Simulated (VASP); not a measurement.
# TePb2Se in VASP: further runs

TePb2Se is run at these levels: PBEsol+D4; tasks: single point.

All numbers are computed with VASP 6.6.1; they aren't measurements. Logs are shortened: lines on timing, memory, paths and dates and some standing lists are left out, and cuts for length are marked.

**1. The cell of the first run**

The structure is trigonal, space group R-3m (No. 166). The conventional cell has a = 4.494 Å, b = 4.494 Å, c = 22.005 Å, α = 90.00°, β = 90.00°, γ = 120.00°. Within 4.3 Å of Te (site symmetry -3m) lie 6 Pb at 3.25 Å. Within 4.1 Å of Pb (site symmetry 3m) lie 3 Se at 3.11 Å and 3 Te at 3.25 Å. Se (site symmetry -3m) has 6 Pb at 3.11 Å within 4.1 Å.

**2. Single point, PBEsol+D4**

The input, INCAR:

```
PREC = Accurate ; ENCUT = 520
EDIFF = 1E-6 ; ISMEAR = 0
SIGMA = 0.01 ; LREAL = False
LASPH = True ; NELM = 100
ALGO = Normal ; ISIF = 2
LWAVE = False ; LCHARG = False
GGA = PS ; IVDW = 13
NBANDS = 28
```

The input, KPOINTS:

```
Automatic mesh
0
Gamma
  6 6 6
```

The input, POSCAR:

```
TePb2Se
1.0
    2.2470990900      1.2973632600      7.3349964600
   -2.2470990900      1.2973632600      7.3349964600
    0.0000000000     -2.5947265300      7.3349964600
Te Pb Se
1 2 1
Direct
    0.5000000000      0.5000000000      0.5000000000
    0.7446973700      0.7446973700      0.7446973700
    0.2553026300      0.2553026300      0.2553026300
    0.0000000000      0.0000000000      0.0000000000
```

Potentials or basis: VASP PAW PBE potentials, release 64 (Te, Pb_d, Se).

Command:

```sh
$ cat potpaw_PBE.64/Te/POTCAR potpaw_PBE.64/Pb_d/POTCAR potpaw_PBE.64/Se/POTCAR > POTCAR
$ mpirun -np 1 vasp_std > vasp.out
```

OUTCAR:

```text
PREC = Accurate
   ENCUT = 520
   EDIFF = 1E-6
   ISMEAR = 0
   LREAL = False
   LASPH = True
   NELM = 100
   ISIF = 2
   GGA = PS
   IVDW = 13

 ion  position               nearest neighbor table
   1  0.500  0.500  0.500-   3 3.25   2 3.25   3 3.25   3 3.25   2 3.25   2 3.25
   2  0.745  0.745  0.745-   4 3.11   4 3.11   4 3.11   1 3.25   1 3.25   1 3.25
   3  0.255  0.255  0.255-   4 3.11   4 3.11   4 3.11   1 3.25   1 3.25   1 3.25
   4  0.000  0.000  0.000-   2 3.11   3 3.11   2 3.11   2 3.11   3 3.11   3 3.11

  LATTYP: Found a trigonal (rhomboedric) cell.
 ALAT       =     7.7804099389
 COS(alpha) =     0.8331717928

  Lattice vectors:

 A1 = (   2.2470990900,   1.2973632600,   7.3349964600)
 A2 = (  -2.2470990900,   1.2973632600,   7.3349964600)
 A3 = (   0.0000000000,  -2.5947265300,   7.3349964600)

Analysis of symmetry for initial positions (statically):
=====================================================================
 Subroutine PRICEL returns:
 Original cell was already a primitive cell.

 Routine SETGRP: Setting up the symmetry group for a
 trigonal (rhombohedral) supercell.

 Subroutine GETGRP returns: Found 12 space group operations
 (whereof 12 operations were pure point group operations)
 out of a pool of 12 trial point group operations.

The static configuration has the point symmetry D_3d.

Analysis of symmetry for dynamics (positions and initial velocities):
=====================================================================
 Subroutine PRICEL returns:
 Original cell was already a primitive cell.

 Routine SETGRP: Setting up the symmetry group for a
 trigonal (rhombohedral) supercell.

 Subroutine GETGRP returns: Found 12 space group operations
 (whereof 12 operations were pure point group operations)
 out of a pool of 12 trial point group operations.

The dynamic configuration has the point symmetry D_3d.

 Subroutine INISYM returns: Found 12 space group operations
 (whereof 12 operations are pure point group operations),
 and found     1 'primitive' translations

----------------------------------------------------------------------------------------

                                     Primitive cell

  volume of cell :     128.3025

  direct lattice vectors                    reciprocal lattice vectors
     2.247099090  1.297363260  7.334996460     0.222509102  0.128465690  0.045444239
    -2.247099090  1.297363260  7.334996460    -0.222509102  0.128465690  0.045444239
     0.000000000 -2.594726530  7.334996460     0.000000000 -0.256931380  0.045444239

  length of vectors
     7.780409939  7.780409939  7.780409940     0.260919361  0.260919361  0.260919361

  position of ions in fractional coordinates (direct lattice)
     0.500000000  0.500000000  0.500000000
     0.744697370  0.744697370  0.744697370
     0.255302630  0.255302630  0.255302630
     0.000000000  0.000000000  0.000000000

  ion indices of the primitive-cell ions
   primitive index   ion index
                 1           1
                 2           2
                 3           3
                 4           4

----------------------------------------------------------------------------------------

 KPOINTS: Automatic mesh

Automatic generation of k-mesh.
 Grid dimensions read from file:
 generate k-points for:    6    6    6

 Generating k-lattice:

  Cartesian coordinates                     Fractional coordinates (reciprocal lattice)
     0.037084850  0.021410948  0.007574040     0.166666667 -0.000000000  0.000000000
    -0.037084850  0.021410948  0.007574040    -0.000000000  0.166666667  0.000000000
     0.000000000 -0.042821897  0.007574040     0.000000000  0.000000000  0.166666667

  Length of vectors
     0.043486560  0.043486560  0.043486560

  Shift w.r.t. Gamma in fractional coordinates (k-lattice)
     0.000000000  0.000000000  0.000000000

 Subroutine IBZKPT returns following result:
 ===========================================

 Found     32 irreducible k-points:

 Following reciprocal coordinates:
            Coordinates               Weight
  0.000000  0.000000  0.000000      1.000000
  0.166667  0.000000 -0.000000      6.000000
  0.333333  0.000000 -0.000000      6.000000
  0.500000  0.000000  0.000000      3.000000
  0.166667  0.166667 -0.000000      6.000000
  0.333333  0.166667  0.000000     12.000000
[... 16 lines left out ...]
  0.500000  0.500000  0.166667      6.000000
 -0.333333  0.500000  0.166667     12.000000
 [... further k-points ...]
   k-points           NKPTS =     32   k-points in BZ     NKDIM =     32   number of bands    NBANDS=     28
   number of dos      NEDOS =    301   number of ions     NIONS =      4
   total plane-waves  NPLWV = 216000
   dimension x,y,z NGX =    60 NGY =   60 NGZ =   60
   dimension x,y,z NGXF=   120 NGYF=  120 NGZF=  120
   ions per type =               1   2   1
   NGX,Y,Z   is equivalent  to a cutoff of  12.82, 12.82, 12.82 a.u.
   NGXF,Y,Z  is equivalent  to a cutoff of  25.64, 25.64, 25.64 a.u.
 SYSTEM =  unknown system
   PREC   = accura    normal or accurate (medium, high low for compatibility)
   ISTART =      0    job   : 0-new  1-cont  2-samecut
   ICHARG =      2    charge: 1-file 2-atom 10-const
   ISPIN  =      1    spin polarized calculation?
   LNONCOLLINEAR =      F non collinear calculations
   LSORBIT =      F    spin-orbit coupling
   LASPH  =      T    aspherical Exc in radial PAW
   ENCUT  =  520.0 eV  38.22 Ry    6.18 a.u.  14.47 14.47 14.47*2*pi/ulx,y,z
   NELM   =    100;   NELMIN=  2; NELMDL= -5     # of ELM steps
   EDIFF  = 0.1E-05   stopping-criterion for ELM
   LREAL  =      F    real-space projection
   EDIFFG = 0.1E-04   stopping-criterion for IOM
   NSW    =      0    number of steps for IOM
   IBRION =     -1    ionic relax: 0-MD 1-quasi-New 2-CG
   NFREE  =      0    steps in history (QN), initial steepest desc. (CG)
   ISIF   =      2    stress and relaxation
   ISYM   =      2    0-nonsym 1-usesym 2-fastsym
   POTIM  = 0.5000    time-step for ionic-motion
   TEBEG  =    0.0;   TEEND  =   0.0 temperature during run
   PSTRESS=    0.0 pullay stress
   NELECT =      40.0000    total number of electrons
   NUPDOWN=      -1.0000    fix difference up-down
   EMIN   =  10.00;   EMAX   =-10.00  energy-range for DOS
   EFERMI =   0.00;   METHOD = LEGACY
   ISMEAR =     0;   SIGMA  =   0.01  broadening in eV -4-tet -1-fermi 0-gaus
   EFERMI_NEDOS =   21; number of points for ismear=-14 and -15
   IALGO  =     38    algorithm
   IMIX   =      4    mixing-type and parameters
     AMIX     =   0.40;   BMIX     =  1.00
     AMIX_MAG =   1.60;   BMIX_MAG =  1.00
  volume/ion in A,a.u.               =      32.08       216.46
  Fermi-wavevector in a.u.,A,eV,Ry     =   1.110069  2.097726 16.765812  1.232252
  Thomas-Fermi vector in A             =   2.246616
   LORBIT       =      0    0 simple, 1 ext, 2 COOP (PROOUT), +10 PAW based schemes
   GGA     = PS    functional components
   LHFCALC =     F    Hartree Fock is set to
   AEXX    =    0.0000 exact exchange contribution
   IVDW    =    13    specifies the selected vdW correction
   LEPSILON=     F    determine dielectric tensor
   LRPA    =     F    only Hartree local field effects (RPA)
 non-spin polarized calculation
 Gauss-broadening in eV      SIGMA  =   0.01
  energy-cutoff  :      520.00
  volume of cell :      128.30
 maximum number of plane-waves:      3477
 NGX is ok and might be reduce to    60
   NGX = 29   NGY = 29   NGZ = 29

 number of electron      39.9999999 magnetization

 Free energy of the ion-electron system (eV)
  ---------------------------------------------------
  ext. energy  EPLUGINS =         0.00000000
  ---------------------------------------------------
  free energy    TOTEN  =       -17.12567216 eV

  energy without entropy =      -17.12567216  energy(sigma->0) =      -17.12567216

 E-fermi :   4.8662     XC(G=0):  -9.4641

 val. band max:        4.8248058223   @ k =   0.0000   0.0000   0.0000
 cond. band min:       5.3458495056   @ k =   0.5000   0.5000   0.0000
 fundamental gap:      0.5210436833
 Fermi energy:         4.8661847829

 k-point     1 :       0.0000    0.0000    0.0000
  band No.  band energies     occupation
      1     -11.8044      2.00000
      2     -11.8044      2.00000
      3     -11.7874      2.00000
      4     -11.7874      2.00000
      5     -11.7845      2.00000
      6     -11.7845      2.00000
[... 20 lines left out ...]
     27      10.9360      0.00000
     28      10.9985      0.00000

 k-point     2 :       0.1667    0.0000   -0.0000
  band No.  band energies     occupation
      1     -11.8159      2.00000
      2     -11.7991      2.00000
      3     -11.7935      2.00000
      4     -11.7879      2.00000
      5     -11.7863      2.00000
      6     -11.7793      2.00000
[... 20 lines left out ...]
     27      10.3324      0.00000
     28      11.6346      0.00000

 k-point     3 :       0.3333    0.0000   -0.0000
  band No.  band energies     occupation
      1     -11.8375      2.00000
      2     -11.8099      2.00000
      3     -11.7936      2.00000
      4     -11.7884      2.00000
      5     -11.7855      2.00000
      6     -11.7772      2.00000
[... 20 lines left out ...]
     27      10.0958      0.00000
     28      11.2818      0.00000

 k-point     4 :       0.5000    0.0000    0.0000
  band No.  band energies     occupation
      1     -11.8460      2.00000
      2     -11.8209      2.00000
      3     -11.7935      2.00000
      4     -11.7892      2.00000
      5     -11.7830      2.00000
      6     -11.7803      2.00000
[... 20 lines left out ...]
     27      10.1637      0.00000
     28      10.5654      0.00000

 k-point     5 :       0.1667    0.1667   -0.0000
  band No.  band energies     occupation
      1     -11.8186      2.00000
      2     -11.7968      2.00000
      3     -11.7912      2.00000
      4     -11.7907      2.00000
      5     -11.7853      2.00000
      6     -11.7800      2.00000
[... 20 lines left out ...]
     27      10.8009      0.00000
     28      11.2383      0.00000

 k-point     6 :       0.3333    0.1667    0.0000
  band No.  band energies     occupation
      1     -11.8337      2.00000
      2     -11.8041      2.00000
      3     -11.7920      2.00000
      4     -11.7896      2.00000
      5     -11.7854      2.00000
      6     -11.7805      2.00000
[... 463 lines left out ...]
      5     -11.7824      2.00000
      6     -11.7787      2.00000
[... 20 lines left out ...]
     27      10.2519      0.00000
     28      11.5379      0.00000

 k-point    22 :      -0.1667    0.3333    0.1667
  band No.  band energies     occupation
      1     -11.8528      2.00000
      2     -11.8084      2.00000
      3     -11.7995      2.00000
      4     -11.7874      2.00000
      5     -11.7826      2.00000
      6     -11.7778      2.00000
[... 20 lines left out ...]
     27      10.9338      0.00000
     28      12.0200      0.00000

 k-point    23 :       0.5000    0.5000    0.1667
  band No.  band energies     occupation
      1     -11.8496      2.00000
      2     -11.8024      2.00000
      3     -11.8009      2.00000
      4     -11.7938      2.00000
      5     -11.7810      2.00000
      6     -11.7773      2.00000
[... 20 lines left out ...]
     27       9.9520      0.00000
     28      11.8271      0.00000

 k-point    24 :      -0.3333    0.5000    0.1667
  band No.  band energies     occupation
      1     -11.8528      2.00000
      2     -11.8164      2.00000
      3     -11.7957      2.00000
      4     -11.7910      2.00000
      5     -11.7806      2.00000
      6     -11.7795      2.00000
[... 20 lines left out ...]
     27      10.1679      0.00000
     28      11.5246      0.00000

 [... further k-points ...]

------------------------ aborting loop because EDIFF is reached ----------------------------------------

  DFT-D4 for vdW energy calculation

  Edisp (eV):   -0.94345

  FORCE on cell =-STRESS in cart. coord.  units (eV):
  Direction    XX          YY          ZZ          XY          YZ          ZX
  --------------------------------------------------------------------------------------
  -------------------------------------------------------------------------------------
  Total      -2.24683    -2.24683    -2.23142     0.00000     0.00000     0.00000
  in kB     -28.05729   -28.05729   -27.86490     0.00000     0.00000     0.00000
  external pressure =      -27.99 kB  Pullay stress =        0.00 kB

 VOLUME and BASIS-vectors are now :
 -----------------------------------------------------------------------------
  energy-cutoff  :      520.00
  volume of cell :      128.30
      direct lattice vectors                 reciprocal lattice vectors
     2.247099090  1.297363260  7.334996460     0.222509102  0.128465690  0.045444239
    -2.247099090  1.297363260  7.334996460    -0.222509102  0.128465690  0.045444239
     0.000000000 -2.594726530  7.334996460     0.000000000 -0.256931380  0.045444239

 POSITION                                       TOTAL-FORCE (eV/Angst)
 -----------------------------------------------------------------------------------
      0.00000     -0.00000     11.00249         0.000000      0.000000      0.000000
      0.00000     -0.00000     16.38706        -0.000000      0.000000     -0.023124
      0.00000     -0.00000      5.61793        -0.000000     -0.000000      0.023124
      0.00000      0.00000      0.00000        -0.000000     -0.000000      0.000000
 -----------------------------------------------------------------------------------
    total drift:                               -0.000000      0.000000     -0.000000

  FREE ENERGIE OF THE ION-ELECTRON SYSTEM (eV)
  ---------------------------------------------------
  free  energy   TOTEN  =       -18.0691241585 eV

  energy  without entropy=      -18.0691241585  energy(sigma->0) =      -18.06912416
```

Run time: 3.2 min. Hardware: 1 thread of Intel Xeon Platinum 8488C (Sapphire Rapids), shared host; peak memory 0.52 GiB.

What came out:

```yaml
Free_energy: -18.0691 eV
Pressure: -2.8 GPa
Largest_force: 0.023 eV/Å
Band_gap_on_the_k_mesh: 0.52 eV, indirect (the least direct gap lies 4.0 meV higher)
Dispersion_energy_per_atom: -0.236 eV
```

Forces on the atoms (eV/Å):
```
Te   0.000  0.000  0.000
Pb   0.000  0.000 -0.023
Pb   0.000  0.000  0.023
Se   0.000  0.000  0.000
```

Caveat: the PAW data sets were made with another functional, which shifts forces and pressure a little; spin-orbit coupling is left out, which moves the levels of the heavy elements.

**3. Single point, PBEsol+D4**

The input, INCAR:

```
PREC = Accurate
ENCUT = 520
EDIFF = 1E-6
ISMEAR = 0
SIGMA = 0.01
LREAL = F
LASPH = T
NELM = 60
ALGO = Normal
ISIF = 2
LWAVE = F
LCHARG = F
GGA = PS
IVDW = 13
NBANDS = 28
```

The input, KPOINTS:

```
regular mesh
0
Gamma
  6 6 6
```

POSCAR, as its differences from that of step 2:

```diff
@@ -9,3 +9,3 @@
     0.5000000000      0.5000000000      0.5000000000
-    0.7446973700      0.7446973700      0.7446973700
+    0.7451518124      0.7451518124      0.7451518124
     0.2553026300      0.2553026300      0.2553026300
```

Potentials or basis: VASP PAW PBE potentials, release 64 (Te, Pb_d, Se).

Command:

```sh
$ cat potpaw_PBE.64/Te/POTCAR potpaw_PBE.64/Pb_d/POTCAR potpaw_PBE.64/Se/POTCAR > POTCAR
$ mpirun -np 1 vasp_std > vasp.out
```

Wall time 2.9 min (1 thread of Intel Xeon Platinum 8488C (Sapphire Rapids), shared host); peak memory 0.51 GiB.

Results (log left out):

| Quantity | Value |
| --- | --- |
| Free energy | -18.0687 eV |
| Pressure | -2.8 GPa |
| Largest force | 0.054 eV/Å |
| Band gap on the k mesh | 0.52 eV, indirect (least direct gap 0.53 eV) |
| Dispersion energy per atom | -0.236 eV |

Forces on the atoms (eV/Å):
```
Te   0.000  0.000  0.002
Pb   0.000  0.000 -0.054
Pb   0.000  0.000  0.054
Se   0.000  0.000 -0.002
```

Levels at points of the mesh, in eV from the valence-band top:
```
           k point  band 18  band 19  band 20  band 21  band 22  band 23
(0.00, 0.00, 0.00)    -0.80    -0.80     0.00     0.58     1.52     1.52
(0.50, 0.00, 0.00)    -1.94    -1.88    -1.86     3.04     3.04     3.41
(0.50, 0.50, 0.00)    -1.02    -0.97    -0.01     0.52     1.54     1.55
(0.50, 0.50, 0.50)    -0.92    -0.90    -0.73     2.06     2.30     2.61
```

Caveat: the PAW data sets were made with another functional, which shifts forces and pressure a little; spin-orbit coupling is left out, which moves the levels of the heavy elements.
